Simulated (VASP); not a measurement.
# Moments of SrMn2As2 against U

Aim: follow the moments of SrMn2As2 as U grows. The starting structure is a computed structure from the Materials Project. The reference starts from antiferromagnetic moments, in one pattern that fits into this cell.

Calculated with VASP 6.6.1; Kohn-Sham DFT with plane waves and PAW; PBEsol, PBEsol+U (Mn d 1 eV), PBEsol+U (Mn d 2 eV) and PBEsol+U (Mn d 4 eV).

## Step 1: The structure

Symmetry: P-3m1, No. 164, trigonal system. Conventional cell: a = 4.076 Å, b = 4.076 Å, c = 7.351 Å, α = 90.00°, β = 90.00°, γ = 120.00°. Sr has 6 As at 3.14 Å nearest. As has 4 Mn at 2.43 to 2.48 Å and 3 Sr at 3.14 Å nearest. Mn has 4 As at 2.43 to 2.48 Å nearest. Farther neighbours are not listed.

## Step 2: Run with PBEsol

PBEsol restores the gradient expansion of exchange and is tuned for the cells of solids.

INCAR reads:

```
SYSTEM = SrMn2As2
PREC = Accurate
ENCUT = 400
EDIFF = 1E-06
NELM = 150
ISMEAR = 1
SIGMA = 0.1
LREAL = .FALSE.
ALGO = Normal
GGA = PS
NBANDS = 31
ISPIN = 2
MAGMOM = 0 0 0 4 -4
LMAXMIX = 4
LORBIT = 11
LWAVE = .FALSE.
LCHARG = .FALSE.
KPAR = 4
```

POSCAR reads:

```
SrMn2As2
1.0
    4.0763099881      0.0000000000      0.0000000000
   -2.0381549941      3.5301880034      0.0000000000
    0.0000000000      0.0000000000      7.3514670000
Sr As Mn
1 2 2
Direct
    0.0000000000      0.0000000000      0.0000000000
    0.3333333333      0.6666666667      0.2820430000
    0.6666666667      0.3333333333      0.7179570000
    0.3333333333      0.6666666667      0.6123170000
    0.6666666667      0.3333333333      0.3876830000
```

KPOINTS reads:

```
Automatic mesh
0
Gamma
8 8 4
0 0 0
```

The projector-augmented-wave data sets are Sr_sv, As and Mn_pv (PBE family, release 64).

Run with:

```bash
mpirun -np 4 vasp_std
```

The program printed:

```text
[banner, memory and clock lines left out]
running    4 mpi-ranks, on    1 nodes
 distrk:  each k-point on    1 cores,    4 groups
 distr:  one band on    1 cores,    1 groups

 POSCAR found type information on POSCAR SrAsMn
 POSCAR found :  3 types and       5 ions
|                                                                             |
|               ----> ADVICE to this user running VASP <----                  |
|                                                                             |
|     You enforced a specific xc type in the INCAR file but a different       |
|     [... a line on the potential file left out ...]
|     I HOPE YOU KNOW WHAT YOU ARE DOING!                                     |
|                                                                             |

 LDA part: xc-table for (Slater+PW92), standard interpolation
 POSCAR, INCAR and KPOINTS ok, starting setup
 FFT: planning ... GRIDC
 FFT: planning ... GRID_SOFT
 FFT: planning ... GRID
 WAVECAR not read
 entering main loop
       N       E                     dE             d eps       ncg     rms          rms(c)
DAV:   1     0.388404346586E+03    0.38840E+03   -0.21507E+04  4788   0.127E+03
DAV:   2    -0.998305710056E+01   -0.39839E+03   -0.38108E+03  4548   0.374E+02
DAV:   3    -0.366279886788E+02   -0.26645E+02   -0.25854E+02  5378   0.100E+02
DAV:   4    -0.376583838886E+02   -0.10304E+01   -0.10247E+01  6927   0.168E+01
DAV:   5    -0.376821705053E+02   -0.23787E-01   -0.23773E-01  5545   0.216E+00    0.294E+01
DAV:   6    -0.403497226984E+02   -0.26676E+01   -0.71275E+01  5828   0.651E+01    0.312E+01
DAV:   7    -0.339437924737E+02    0.64059E+01   -0.44399E+01  5373   0.588E+01    0.135E+01
DAV:   8    -0.341057623531E+02   -0.16197E+00   -0.37880E+00  5172   0.104E+01    0.806E+00
DAV:   9    -0.339202805668E+02    0.18548E+00   -0.11792E+00  5826   0.878E+00    0.244E+00
DAV:  10    -0.339376463561E+02   -0.17366E-01   -0.19743E-01  6209   0.233E+00    0.909E-01
DAV:  11    -0.339433559119E+02   -0.57096E-02   -0.19114E-02  5320   0.105E+00    0.359E-01
DAV:  12    -0.339447556539E+02   -0.13997E-02   -0.47284E-03  5771   0.418E-01    0.190E-01
DAV:  13    -0.339447293326E+02    0.26321E-04   -0.77541E-04  5817   0.257E-01    0.735E-02
DAV:  14    -0.339447437592E+02   -0.14427E-04   -0.45330E-04  5822   0.132E-01    0.394E-02
DAV:  15    -0.339447474759E+02   -0.37167E-05   -0.32678E-05  4862   0.352E-02    0.210E-02
DAV:  16    -0.339447465282E+02    0.94770E-06   -0.75689E-06  5498   0.243E-02
   1 F= -.33944747E+02 E0= -.33943749E+02  d E =-.299251E-02  mag=    -0.0000
```

Wall time 47 s (4 MPI ranks of AMD EPYC 7R43, shared host); peak memory 1.1 GiB.

Lines that name or quote the potential files are left out of all logs, and their timing lines are given in words.

From OUTCAR (step 2):

```text
ion  position               nearest neighbor table
   1  0.000  0.000  0.000-   2 3.14   3 3.14   3 3.14   2 3.14   3 3.14   2 3.14   4 3.70   5 3.70
                             5 3.70   4 3.70   4 3.70   5 3.70
   2  0.333  0.667  0.282-   4 2.43   5 2.48   5 2.48   5 2.48   1 3.14   1 3.14   1 3.14
   3  0.667  0.333  0.718-   5 2.43   4 2.48   4 2.48   4 2.48   1 3.14   1 3.14   1 3.14
   4  0.333  0.667  0.612-   2 2.43   3 2.48   3 2.48   3 2.48   5 2.88   5 2.88   5 2.88   1 3.70
                             1 3.70   1 3.70
   5  0.667  0.333  0.388-   3 2.43   2 2.48   2 2.48   2 2.48   4 2.88   4 2.88   4 2.88   1 3.70
                             1 3.70   1 3.70

  LATTYP: Found a hexagonal cell.
 ALAT       =     4.0763099881
 C/A-ratio  =     1.8034612239

 Subroutine GETGRP returns: Found 12 space group operations
 (whereof 12 operations were pure point group operations)

The static configuration has the point symmetry D_3d.

 Found     35 irreducible k-points:

   k-points           NKPTS =     35   k-points in BZ     NKDIM =     35   number of bands    NBANDS=     31

   dimension x,y,z NGX =    28 NGY =   28 NGZ =   48
   dimension x,y,z NGXF=    56 NGYF=   56 NGZF=   96

   ENCUT  =  400.0 eV  29.40 Ry    5.42 a.u.   6.65  6.65 11.99*2*pi/ulx,y,z

   NELECT =      46.0000    total number of electrons

 k-points in reciprocal lattice and weights: Automatic mesh
   0.00000000  0.00000000  0.00000000       0.004
   0.12500000  0.00000000  0.00000000       0.023
   0.25000000  0.00000000  0.00000000       0.023
   0.37500000  0.00000000  0.00000000       0.023
   0.50000000  0.00000000  0.00000000       0.012
   0.12500000  0.12500000  0.00000000       0.023
   0.25000000  0.12500000  0.00000000       0.047
   0.37500000  0.12500000  0.00000000       0.047
   0.25000000  0.25000000  0.00000000       0.023
[...]
0.25000000  0.25000000  0.50000000       0.023
   0.37500000  0.25000000  0.50000000       0.023

 average (electrostatic) potential at core
       1 -35.9981       2 -48.9848       3 -48.9848       4 -69.5797       5 -69.5797

 E-fermi :   5.0841

 spin component 1
 k-point     1 :       0.0000    0.0000    0.0000
  band No.  band energies     occupation
    ...
     17       2.0113      1.00000
     18       2.0113      1.00000
     19       3.2143      1.00000
     20       3.2143      1.00000
     21       4.4270      1.00000
     22       5.3395     -0.00091
     23       5.3395     -0.00091
     24       6.1895     -0.00000
     25       6.1895     -0.00000
     26       6.2452     -0.00000
    ...

 k-point     2 :       0.1250    0.0000    0.0000
  band No.  band energies     occupation
    ...
     18       2.0243      1.00000
     19       3.0209      1.00000
     20       3.1993      1.00000
     21       4.3722      1.00000
     22       4.8274      1.00085
     23       5.1270      0.17142
     24       5.5917     -0.00000
     25       6.1718     -0.00000
     26       6.5788     -0.00000
     27       6.9425     -0.00000
    ...

 k-point     3 :       0.2500    0.0000    0.0000
  band No.  band energies     occupation
    ...
     19       2.7469      1.00000
     20       3.1656      1.00000
     21       3.8295      1.00000
     22       4.2653      1.00000
     23       4.6176      1.00000
     24       5.1441      0.07983
     25       6.1458     -0.00000
     26       6.2598     -0.00000
     27       6.8402     -0.00000
     28       7.1632      0.00000
    ...

 k-point     4 :       0.3750    0.0000    0.0000
  band No.  band energies     occupation
    ...
     20       3.1354      1.00000
     21       3.2318      1.00000
     22       3.8959      1.00000
     23       4.1113      1.00000
     24       4.9433      1.03147
     25       5.9702     -0.00000
     26       6.0668     -0.00000
     27       6.1793     -0.00000
     28       6.9094     -0.00000
     29       7.9315      0.00000
    ...

 k-point     5 :       0.5000    0.0000    0.0000
  band No.  band energies     occupation
    ...
     20       2.9534      1.00000
     21       3.1246      1.00000
     22       3.6674      1.00000
     23       3.8864      1.00000
     24       4.9223      1.02223
     25       5.8196     -0.00000
     26       5.9719     -0.00000
     27       6.0101     -0.00000
     28       6.8416     -0.00000
     29       7.9331      0.00000
    ...

 k-point     6 :       0.1250    0.1250    0.0000
  band No.  band energies     occupation
    ...
     19       2.8305      1.00000
     20       3.1189      1.00000
     21       4.1633      1.00000
     22       4.2074      1.00000
     23       4.7192      1.00000
     24       5.3040     -0.00399
     25       6.1158     -0.00000
     26       6.4318     -0.00000
     27       6.8814     -0.00000
     28       7.1543      0.00000
    ...

  Total        0.5977992      0.5977992     -2.1973496     -0.0000000      0.0000000      0.0000000
  in kB        9.0537152      9.0537152    -33.2790318     -0.0000000      0.0000000      0.0000000
  external PRESSURE =      -5.0572005 kB  Pullay stress =       0.0000000 kB

  energy-cutoff  :      400.00
  volume of cell :      105.79
      direct lattice vectors                 reciprocal lattice vectors
     4.076309988  0.000000000  0.000000000     0.245319910  0.141635516  0.000000000
    -2.038154994  3.530188003  0.000000000     0.000000000  0.283271032  0.000000000
     0.000000000  0.000000000  7.351467000     0.000000000  0.000000000  0.136027272

 POSITION                                       TOTAL-FORCE (eV/Angst)
 -----------------------------------------------------------------------------------
      0.00000      0.00000      0.00000         0.000000      0.000000      0.000000
     -0.00000      2.35346      2.07343         0.000000      0.000000      0.001372
      2.03815      1.17673      5.27804         0.000000     -0.000000     -0.001372
     -0.00000      2.35346      4.50143        -0.000000     -0.000000     -0.332911
      2.03815      1.17673      2.85004        -0.000000      0.000000      0.332911
 -----------------------------------------------------------------------------------
    total drift:                               -0.000000      0.000000      0.000000

  FREE ENERGIE OF THE ION-ELECTRON SYSTEM (eV)
  ---------------------------------------------------
  free  energy   TOTEN  =       -33.9447465282 eV

  energy  without entropy=      -33.9417540194  energy(sigma->0) =      -33.94374903

 total charge
# of ion       s       p       d       tot
------------------------------------------
    1        2.014   5.744   0.247   8.005
    2        1.203   1.640   0.041   2.884
    3        1.203   1.640   0.041   2.884
    4        0.296   6.264   5.032  11.592
    5        0.296   6.264   5.032  11.592
--------------------------------------------------
tot          5.012  21.552  10.393  36.958

 magnetization (x)
# of ion       s       p       d       tot
------------------------------------------
    1        0.000   0.000   0.000   0.000
    2        0.000   0.028  -0.010   0.019
    3       -0.000  -0.028   0.010  -0.019
    4        0.040   0.053   3.323   3.416
    5       -0.040  -0.053  -3.323  -3.416
--------------------------------------------------
tot          0.000   0.000   0.000   0.000

[... 1 further part left out ...]
```

The run shows no gap at this level; if that holds and bands cross the Fermi level widely, this k-mesh is coarse for it. The PAW data sets were made with PBE, which is usual practice but a small mismatch for other functionals.

PBEsol: the moments inside the Mn spheres have a mean size of 3.42 μB, and the cell carries 0.00 μB, with no gap.

## Step 3: Run with PBEsol+U (Mn d 1 eV)

The U is chosen by hand, not computed for this crystal, and pushes the named shell towards whole occupations. Against step 2 the input has LDAU = .TRUE., LDAUTYPE = 2, LDAUL = -1 -1 2, LDAUU = 0 0 1, LDAUJ = 0 0 0, LDAUPRINT = 1 and LASPH = .TRUE..

INCAR: that of step 2 with these lines changed.

```diff
@@ -13,2 +13,9 @@
 MAGMOM = 0 0 0 4 -4
+LDAU = .TRUE.
+LDAUTYPE = 2
+LDAUL = -1 -1 2
+LDAUU = 0 0 1
+LDAUJ = 0 0 0
+LDAUPRINT = 1
+LASPH = .TRUE.
 LMAXMIX = 4
```

POSCAR is that of step 2.

KPOINTS is that of step 2.

Run with:

```bash
mpirun -np 4 vasp_std
```

The program printed:

```text
[banner, memory and clock lines left out]
running    4 mpi-ranks, on    1 nodes
[...]
[... a notice as in an earlier step ...]

 LDA part: xc-table for (Slater+PW92), standard interpolation
 POSCAR, INCAR and KPOINTS ok, starting setup
[...]
entering main loop
       N       E                     dE             d eps       ncg     rms          rms(c)
DAV:   1     0.390432679657E+03    0.39043E+03   -0.21512E+04  4788   0.127E+03
DAV:   2    -0.809272679072E+01   -0.39853E+03   -0.38136E+03  4533   0.374E+02
DAV:   3    -0.348351127734E+02   -0.26742E+02   -0.25982E+02  5386   0.100E+02
DAV:   4    -0.358589517615E+02   -0.10238E+01   -0.10186E+01  6894   0.167E+01
[...]
DAV:  14    -0.326885125831E+02   -0.30729E-04   -0.14533E-04  5936   0.794E-02    0.309E-02
DAV:  15    -0.326885214376E+02   -0.88545E-05   -0.21369E-05  5534   0.264E-02    0.110E-02
DAV:  16    -0.326885207484E+02    0.68921E-06   -0.29741E-06  4657   0.130E-02
   1 F= -.32688521E+02 E0= -.32689007E+02  d E =0.146008E-02  mag=    -0.0000
```

Run time: 51 s. Hardware: 4 MPI ranks; peak memory 1.1 GiB.

Parts of OUTCAR (step 3):

```text
  Total        2.7318479      2.7318479     -0.2282771     -0.0000000      0.0000000     -0.0000000
  in kB       41.3740515     41.3740515     -3.4572752     -0.0000000      0.0000000     -0.0000000
  external PRESSURE =      26.4302760 kB  Pullay stress =       0.0000000 kB

 POSITION                                       TOTAL-FORCE (eV/Angst)
 -----------------------------------------------------------------------------------
      0.00000      0.00000      0.00000         0.000000      0.000000      0.000000
     -0.00000      2.35346      2.07343         0.000000      0.000000     -0.515152
      2.03815      1.17673      5.27804         0.000000      0.000000      0.515152
     -0.00000      2.35346      4.50143        -0.000000     -0.000000     -0.134882
      2.03815      1.17673      2.85004         0.000000      0.000000      0.134882
 -----------------------------------------------------------------------------------
    total drift:                               -0.000000      0.000000      0.000000

  FREE ENERGIE OF THE ION-ELECTRON SYSTEM (eV)
  ---------------------------------------------------
  free  energy   TOTEN  =       -32.6885207484 eV

  energy  without entropy=      -32.6899808235  energy(sigma->0) =      -32.68900744

 magnetization (x)
# of ion       s       p       d       tot
------------------------------------------
    1        0.000   0.000   0.000   0.000
    2       -0.000   0.022  -0.010   0.012
    3        0.000  -0.022   0.010  -0.012
    4        0.044   0.061   3.645   3.749
    5       -0.044  -0.061  -3.645  -3.749
--------------------------------------------------
tot          0.000   0.000   0.000   0.000

[... 2 parts as in an earlier step ...]

[... 1 further part left out ...]
[key lines of the parts left out:]
E-fermi :   5.2130
```

PBEsol+U (Mn d 1 eV): the moments inside the Mn spheres have a mean size of 3.75 μB, and the cell carries 0.00 μB, with no gap.

## Step 4: Run with PBEsol+U (Mn d 2 eV)

Against step 2 the input has LDAU = .TRUE., LDAUTYPE = 2, LDAUL = -1 -1 2, LDAUU = 0 0 2, LDAUJ = 0 0 0, LDAUPRINT = 1 and LASPH = .TRUE..

INCAR: that of step 3 with these lines changed.

```diff
@@ -16,3 +16,3 @@
 LDAUL = -1 -1 2
-LDAUU = 0 0 1
+LDAUU = 0 0 2
 LDAUJ = 0 0 0
```

POSCAR is that of step 3.

KPOINTS is that of step 3.

Run with:

```bash
mpirun -np 4 vasp_std
```

The program printed:

```text
[... set-up lines as in an earlier step ...]
 entering main loop
       N       E                     dE             d eps       ncg     rms          rms(c)
DAV:   1     0.392426194888E+03    0.39243E+03   -0.21518E+04  4788   0.127E+03
DAV:   2    -0.619299146863E+01   -0.39862E+03   -0.38170E+03  4526   0.375E+02
DAV:   3    -0.330946384521E+02   -0.26902E+02   -0.26145E+02  5447   0.100E+02
DAV:   4    -0.341075926245E+02   -0.10130E+01   -0.10082E+01  6875   0.166E+01
[...]
DAV:  14    -0.316145258098E+02   -0.16484E-04   -0.43074E-05  5451   0.379E-02    0.381E-02
DAV:  15    -0.316145351142E+02   -0.93043E-05   -0.15822E-05  5804   0.279E-02    0.989E-03
DAV:  16    -0.316145353680E+02   -0.25382E-06   -0.20149E-06  4407   0.107E-02
   1 F= -.31614535E+02 E0= -.31614916E+02  d E =0.114328E-02  mag=    -0.0000
```

Elapsed: 52 s, on 4 MPI ranks; peak memory 1.1 GiB; 3.4 min of CPU time.

(Continued in part 2 of 2.)

[Lines on the potential files, build, host, timing and source positions are cut from VASP's logs without a mark.]

[Logs are printed without paths, hosts, clocks, repeated set-up lines and the standing remarks that a program may print on its own settings, such as how far it seeks lower states.]

[Hosts, paths, dates, database ids (printed as entryN), source tags and the programs' standing remarks are cut or masked in the printed files.]
